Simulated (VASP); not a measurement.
# CrAgO2 (R-3m) in VASP: single point with PBEsol+U

Aim: the single point of CrAgO2 with PBEsol+U.

All numbers are computed with VASP 6.6.1; they aren't measurements. Logs are shortened: lines on timing, memory, paths and dates and some standing lists are left out, and cuts for length are marked.

**1. The cell of the first run**

It takes space group R-3m (No. 166, trigonal). The conventional cell has a = 3.058 Å, b = 3.058 Å, c = 18.962 Å, α = 90.00°, β = 90.00°, γ = 120.00°. Cr (site symmetry -3m) has 6 O at 2.05 Å within 2.7 Å. Within 2.8 Å of Ag (site symmetry -3m) lie 2 O at 2.12 Å. Within 2.8 Å of O (site symmetry 3m) lie 3 Cr at 2.05 Å and 1 Ag at 2.12 Å and 3 O at 2.73 Å.

**2. Single point, PBEsol+U, collinear spin, ferromagnetic start**

File INCAR:

```
SYSTEM = CrAgO2
PREC = Accurate
ENCUT = 600
EDIFF = 1E-6
ISMEAR = 1
SIGMA = 0.1
LREAL = .False.
LASPH = .True.
NELM = 200
ALGO = Normal
ISIF = 2
LWAVE = .False.
LCHARG = .False.
ISPIN = 2
MAGMOM = 3 0 0 0
LORBIT = 11
LMAXMIX = 4
LDAU = .True.
LDAUTYPE = 2
LDAUL = 2 -1 -1
LDAUU = 2 0 0
LDAUJ = 0 0 0
LDAUPRINT = 1
GGA = PS
NBANDS = 30
GGA_COMPAT = .False.
```

File KPOINTS:

```
Automatic mesh
0
Gamma
  10 10 10
  0 0 0
```

File POSCAR:

```
CrAgO2
1.0
    1.5289167123      0.8827253139      6.3205468108
   -1.5289167123      0.8827253139      6.3205468108
    0.0000000000     -1.7654403838      6.3205468108
Cr Ag O
1 1 2
Direct
    0.5000000000      0.5000000000      0.5000000000
    0.0000000000      0.0000000000      0.0000000000
    0.1119000000      0.1119000000      0.1119000000
    0.8881000000      0.8881000000      0.8881000000
```

Potentials or basis: VASP PAW PBE potentials, release 64 (Cr_pv, Ag, O).

Launch:

```bash
> cat potpaw_PBE.64/Cr_pv/POTCAR potpaw_PBE.64/Ag/POTCAR potpaw_PBE.64/O/POTCAR > POTCAR
> mpirun -np 1 vasp_std > vasp.out
```

OUTCAR:

```text
SYSTEM = CrAgO2
   PREC = Accurate
   ENCUT = 600
   EDIFF = 1E-6
   ISMEAR = 1
   LREAL = .False.
   LASPH = .True.
   NELM = 200
   ISIF = 2
   ISPIN = 2
   LORBIT = 11
   GGA = PS

 ion  position               nearest neighbor table
   1  0.500  0.500  0.500-   3 2.05   3 2.05   4 2.05   4 2.05   3 2.05   4 2.05
   2  0.000  0.000  0.000-   3 2.12   4 2.12
   3  0.112  0.112  0.112-   1 2.05   1 2.05   1 2.05   2 2.12
   4  0.888  0.888  0.888-   1 2.05   1 2.05   1 2.05   2 2.12

  LATTYP: Found a trigonal (rhomboedric) cell.
 ALAT       =     6.5624768404
 COS(alpha) =     0.8914416615

  Lattice vectors:

 A1 = (   1.5289167123,   0.8827253139,   6.3205468108)
 A2 = (  -1.5289167123,   0.8827253139,   6.3205468108)
 A3 = (   0.0000000000,  -1.7654403838,   6.3205468108)

Analysis of symmetry for initial positions (statically):
=====================================================================
 Subroutine PRICEL returns:
 Original cell was already a primitive cell.

 Routine SETGRP: Setting up the symmetry group for a
 trigonal (rhombohedral) supercell.

 Subroutine GETGRP returns: Found 12 space group operations
 (whereof 12 operations were pure point group operations)
 out of a pool of 12 trial point group operations.

The static configuration has the point symmetry D_3d.

Analysis of symmetry for dynamics (positions and initial velocities):
=====================================================================
 Subroutine PRICEL returns:
 Original cell was already a primitive cell.

 Routine SETGRP: Setting up the symmetry group for a
 trigonal (rhombohedral) supercell.

 Subroutine GETGRP returns: Found 12 space group operations
 (whereof 12 operations were pure point group operations)
 out of a pool of 12 trial point group operations.

The dynamic configuration has the point symmetry D_3d.

Analysis of structural, dynamic, and magnetic symmetry:
=====================================================================
 Subroutine PRICEL returns:
 Original cell was already a primitive cell.

 Routine SETGRP: Setting up the symmetry group for a
 trigonal (rhombohedral) supercell.

 Subroutine GETGRP returns: Found 12 space group operations
 (whereof 12 operations were pure point group operations)
 out of a pool of 12 trial point group operations.

The overall configuration has the point symmetry D_3d.

 Subroutine INISYM returns: Found 12 space group operations
 (whereof 12 operations are pure point group operations),
 and found     1 'primitive' translations

----------------------------------------------------------------------------------------

                                     Primitive cell

  volume of cell :      51.1816

  direct lattice vectors                    reciprocal lattice vectors
     1.528916712  0.882725314  6.320546811     0.327028932  0.188809938  0.052737951
    -1.528916712  0.882725314  6.320546811    -0.327028932  0.188809938  0.052737951
     0.000000000 -1.765440384  6.320546811     0.000000000 -0.377619875  0.052738257

  length of vectors
     6.562476840  6.562476840  6.562476037     0.381285204  0.381285204  0.381284794

  position of ions in fractional coordinates (direct lattice)
     0.500000000  0.500000000  0.500000000
     0.000000000  0.000000000  0.000000000
     0.111900000  0.111900000  0.111900000
     0.888100000  0.888100000  0.888100000

  ion indices of the primitive-cell ions
   primitive index   ion index
                 1           1
                 2           2
                 3           3
                 4           4

----------------------------------------------------------------------------------------

 KPOINTS: Automatic mesh

Automatic generation of k-mesh.
 Grid dimensions read from file:
 generate k-points for:   10   10   10

 Generating k-lattice:

  Cartesian coordinates                     Fractional coordinates (reciprocal lattice)
     0.032702893  0.018880994  0.005273795     0.100000000  0.000000000  0.000000000
    -0.032702893  0.018880994  0.005273795     0.000000000  0.100000000  0.000000000
     0.000000000 -0.037761988  0.005273826     0.000000000  0.000000000  0.100000000

  Length of vectors
     0.038128520  0.038128520  0.038128479

  Shift w.r.t. Gamma in fractional coordinates (k-lattice)
     0.000000000  0.000000000  0.000000000

 Subroutine IBZKPT returns following result:
 ===========================================

 Found    116 irreducible k-points:

 Following reciprocal coordinates:
            Coordinates               Weight
  0.000000  0.000000  0.000000      1.000000
  0.100000  0.000000  0.000000      6.000000
  0.200000  0.000000  0.000000      6.000000
  0.300000  0.000000  0.000000      6.000000
  0.400000  0.000000  0.000000      6.000000
  0.500000  0.000000  0.000000      3.000000
[... 16 lines left out ...]
  0.300000  0.300000  0.000000      6.000000
  0.400000  0.300000  0.000000     12.000000
 [... further k-points ...]
   k-points           NKPTS =    116   k-points in BZ     NKDIM =    116   number of bands    NBANDS=     30
   number of dos      NEDOS =    301   number of ions     NIONS =      4
   total plane-waves  NPLWV = 157464
   dimension x,y,z NGX =    54 NGY =   54 NGZ =   54
   dimension x,y,z NGXF=   108 NGYF=  108 NGZF=  108
   ions per type =               1   1   2
   NGX,Y,Z   is equivalent  to a cutoff of  13.68, 13.68, 13.68 a.u.
   NGXF,Y,Z  is equivalent  to a cutoff of  27.36, 27.36, 27.36 a.u.
 SYSTEM =  CrAgO2
   PREC   = accura    normal or accurate (medium, high low for compatibility)
   ISTART =      0    job   : 0-new  1-cont  2-samecut
   ICHARG =      2    charge: 1-file 2-atom 10-const
   ISPIN  =      2    spin polarized calculation?
   LNONCOLLINEAR =      F non collinear calculations
   LSORBIT =      F    spin-orbit coupling
   LASPH  =      T    aspherical Exc in radial PAW
   ENCUT  =  600.0 eV  44.10 Ry    6.64 a.u.  13.11 13.11 13.11*2*pi/ulx,y,z
   NELM   =    200;   NELMIN=  2; NELMDL= -5     # of ELM steps
   EDIFF  = 0.1E-05   stopping-criterion for ELM
   LREAL  =      F    real-space projection
   EDIFFG = 0.1E-04   stopping-criterion for IOM
   NSW    =      0    number of steps for IOM
   IBRION =     -1    ionic relax: 0-MD 1-quasi-New 2-CG
   NFREE  =      0    steps in history (QN), initial steepest desc. (CG)
   ISIF   =      2    stress and relaxation
   ISYM   =      2    0-nonsym 1-usesym 2-fastsym
   POTIM  = 0.5000    time-step for ionic-motion
   TEBEG  =    0.0;   TEEND  =   0.0 temperature during run
   PSTRESS=    0.0 pullay stress
   NELECT =      35.0000    total number of electrons
   NUPDOWN=      -1.0000    fix difference up-down
   EMIN   =  10.00;   EMAX   =-10.00  energy-range for DOS
   EFERMI =   0.00;   METHOD = LEGACY
   ISMEAR =     1;   SIGMA  =   0.10  broadening in eV -4-tet -1-fermi 0-gaus
   EFERMI_NEDOS =   21; number of points for ismear=-14 and -15
   IALGO  =     38    algorithm
   IMIX   =      4    mixing-type and parameters
     AMIX     =   0.40;   BMIX     =  1.00
     AMIX_MAG =   1.60;   BMIX_MAG =  1.00
  volume/ion in A,a.u.               =      12.80        86.35
  Fermi-wavevector in a.u.,A,eV,Ry     =   1.442313  2.725577 28.303763  2.080268
  Thomas-Fermi vector in A             =   2.560847
   LORBIT       =     11    0 simple, 1 ext, 2 COOP (PROOUT), +10 PAW based schemes
 LDA+U is selected, type is set to LDAUTYPE =  2
   angular momentum for each species LDAUL =     2   -1   -1
   U (eV)           for each species LDAUU =   2.0  0.0  0.0
   J (eV)           for each species LDAUJ =   0.0  0.0  0.0
   GGA     = PS    functional components
   LHFCALC =     F    Hartree Fock is set to
   AEXX    =    0.0000 exact exchange contribution
   IVDW    =     0    specifies the selected vdW correction
   LEPSILON=     F    determine dielectric tensor
   LRPA    =     F    only Hartree local field effects (RPA)
 spin polarized calculation
 Methfessel and Paxton  Order N= 1 SIGMA  =   0.10
  energy-cutoff  :      600.00
  volume of cell :       51.18
 maximum number of plane-waves:      1730
 NGX is ok and might be reduce to    54
   NGX = 27   NGY = 27   NGZ = 27

atom =   1  type =  1  l = 2

 onsite density matrix

spin component  1

  0.7107 -0.0000 -0.0000  0.2977  0.0000
 -0.0000  0.5469  0.0000  0.0000  0.2977
 -0.0000  0.0000  0.9315  0.0000  0.0000
  0.2977  0.0000  0.0000  0.5469  0.0000
  0.0000  0.2977  0.0000  0.0000  0.7107

spin component  2

  0.1158  0.0000  0.0000 -0.0775  0.0000
  0.0000  0.1427 -0.0000  0.0000 -0.0775
  0.0000 -0.0000  0.0395  0.0000  0.0000
 -0.0775  0.0000  0.0000  0.1427 -0.0000
  0.0000 -0.0775  0.0000 -0.0000  0.1158

 occupancies and eigenvectors

  o =  0.0395  v =  0.0000  0.0000  0.0000  0.0000  0.0000  0.0000  0.0000 -1.0000  0.0000  0.0000      0.0000  0.0000  0.0000  0.0000  0.0000  0.0000  0.0000  0.0000  0.0000  0.0000
  o =  0.0505  v =  0.0000  0.0000  0.0000  0.0000  0.0000 -0.7651  0.0000  0.0000 -0.6439  0.0000      0.0000  0.0000  0.0000  0.0000  0.0000  0.0000  0.0000  0.0000  0.0000  0.0000
  o =  0.0505  v =  0.0000  0.0000  0.0000  0.0000  0.0000  0.0000  0.6439  0.0000  0.0000  0.7651      0.0000  0.0000  0.0000  0.0000  0.0000  0.0000  0.0000  0.0000  0.0000  0.0000
  o =  0.2079  v =  0.0000  0.0000  0.0000  0.0000  0.0000 -0.6439  0.0000 -0.0000  0.7651 -0.0000      0.0000  0.0000  0.0000  0.0000  0.0000  0.0000  0.0000  0.0000  0.0000  0.0000
  o =  0.2079  v =  0.0000  0.0000  0.0000  0.0000  0.0000  0.0000  0.7651 -0.0000  0.0000 -0.6439      0.0000  0.0000  0.0000  0.0000  0.0000  0.0000  0.0000  0.0000  0.0000  0.0000
  o =  0.3200  v =  0.6061  0.0000  0.0000 -0.7954 -0.0000  0.0000  0.0000  0.0000  0.0000  0.0000      0.0000  0.0000  0.0000  0.0000  0.0000  0.0000  0.0000  0.0000  0.0000  0.0000
  o =  0.3200  v =  0.0000  0.7954  0.0000  0.0000 -0.6061  0.0000  0.0000  0.0000  0.0000  0.0000      0.0000  0.0000  0.0000  0.0000  0.0000  0.0000  0.0000  0.0000  0.0000  0.0000
  o =  0.9315  v =  0.0000  0.0002 -1.0000  0.0000  0.0002  0.0000  0.0000  0.0000  0.0000  0.0000      0.0000  0.0000  0.0000  0.0000  0.0000  0.0000  0.0000  0.0000  0.0000  0.0000
  o =  0.9376  v = -0.7954  0.0000  0.0000 -0.6061 -0.0000  0.0000  0.0000  0.0000  0.0000  0.0000      0.0000  0.0000  0.0000  0.0000  0.0000  0.0000  0.0000  0.0000  0.0000  0.0000
  o =  0.9376  v =  0.0000  0.6061  0.0003  0.0000  0.7954  0.0000  0.0000  0.0000  0.0000  0.0000      0.0000  0.0000  0.0000  0.0000  0.0000  0.0000  0.0000  0.0000  0.0000  0.0000

 number of electron      35.0000005 magnetization       2.9999926

 Free energy of the ion-electron system (eV)
  ---------------------------------------------------
  ext. energy  EPLUGINS =         0.00000000
  ---------------------------------------------------
  free energy    TOTEN  =       -27.98854655 eV

  energy without entropy =      -27.98893484  energy(sigma->0) =      -27.98867598

 E-fermi :   5.1095     XC(G=0): -11.5227

 val. band max:        5.0589372012   @ k =  -0.2000   0.5000   0.2000
 cond. band min:       6.2691578697   @ k =   0.0000   0.0000   0.0000
 fundamental gap:      1.2102206685
 Fermi energy:         5.1095253669

 spin component 1

 k-point     1 :       0.0000    0.0000    0.0000
  band No.  band energies     occupation
      1     -38.6856      1.00000
      2     -38.6479      1.00000
      3     -38.6479      1.00000
      4     -13.5962      1.00000
      5     -12.2632      1.00000
      6      -1.8722      1.00000
[... 1529 lines left out ...]
     28      18.0988      0.00000
     29      19.9981      0.00000

 [... further k-points ...]

 [bands above 29 left out]

------------------------ aborting loop because EDIFF is reached ----------------------------------------

  FORCE on cell =-STRESS in cart. coord.  units (eV):
  Direction    XX          YY          ZZ          XY          YZ          ZX
  --------------------------------------------------------------------------------------
  -------------------------------------------------------------------------------------
  Total       -3.2589192     -3.2589297     -4.5845630      0.0000000     -0.0000025      0.0000000
  in kB     -102.0165298   -102.0168589   -143.5142082      0.0000000     -0.0000775      0.0000000
  external PRESSURE =    -115.8491990 kB  Pullay stress =       0.0000000 kB

 VOLUME and BASIS-vectors are now :
 -----------------------------------------------------------------------------
  energy-cutoff  :      600.00
  volume of cell :       51.18
      direct lattice vectors                 reciprocal lattice vectors
     1.528916712  0.882725314  6.320546811     0.327028932  0.188809938  0.052737951
    -1.528916712  0.882725314  6.320546811    -0.327028932  0.188809938  0.052737951
     0.000000000 -1.765440384  6.320546811     0.000000000 -0.377619875  0.052738257

 POSITION                                       TOTAL-FORCE (eV/Angst)
 -----------------------------------------------------------------------------------
      0.00000      0.00001      9.48082         0.000000      0.000000      0.000000
      0.00000      0.00000      0.00000        -0.000000      0.000000      0.000000
      0.00000      0.00000      2.12181        -0.000000      0.000000      0.602223
      0.00000      0.00001     16.83983        -0.000000     -0.000000     -0.602223
 -----------------------------------------------------------------------------------
    total drift:                                0.000000      0.000000     -0.000000

  FREE ENERGIE OF THE ION-ELECTRON SYSTEM (eV)
  ---------------------------------------------------
  free  energy   TOTEN  =       -27.9885465522 eV

  energy  without entropy=      -27.9889348359  energy(sigma->0) =      -27.98867598

 total charge

# of ion       s       p       d       tot
------------------------------------------
    1        0.276   6.304   3.975  10.554
    2        0.371   0.234   9.171   9.776
    3        1.545   3.421   0.000   4.966
    4        1.545   3.421   0.000   4.966
--------------------------------------------------
tot          3.738  13.379  13.146  30.262

 magnetization (x)

# of ion       s       p       d       tot
------------------------------------------
    1        0.026   0.026   2.885   2.937
    2        0.016   0.007  -0.000   0.023
    3       -0.002  -0.044   0.000  -0.046
    4       -0.002  -0.044   0.000  -0.046
--------------------------------------------------
tot          0.038  -0.055   2.884   2.868
```

It took 36 min on 1 thread of Intel Xeon 8259CL, shared host; peak memory 0.75 GiB.

Results:

* Free energy: -27.9885 eV
* Pressure: -11.6 GPa
* Largest force: 0.602 eV/Å
* Band gap on the k mesh: 1.21 eV (least direct gap 1.61 eV)
* Net moment: 3.00 μB per cell
* Site moments: Cr +2.94; Ag +0.02; O -0.05 μB
* Valence electrons inside the program's atomic spheres: Cr 10.55; Ag 9.78; O 4.97

Forces on the atoms (eV/Å):
```
Cr   0.000  0.000  0.000
Ag   0.000  0.000  0.000
O    0.000  0.000  0.602
O    0.000  0.000 -0.602
```

Eigenvalues of the final occupation matrices:
```tsv
site	spin	trace	eigenvalues
site 1 d	1	3.45	0.32 0.32 0.93 0.94 0.94
site 1 d	2	0.56	0.04 0.05 0.05 0.21 0.21
```

Caveat: the cell stands under tension; an empty level that is flat over the whole mesh marks a ghost state of the potentials, not a band; the PAW data sets were made with another functional, which shifts forces and pressure a little; a cell with one magnetic atom can't hold antiferromagnetic order, which such compounds often take. A k mesh can miss the band edges.
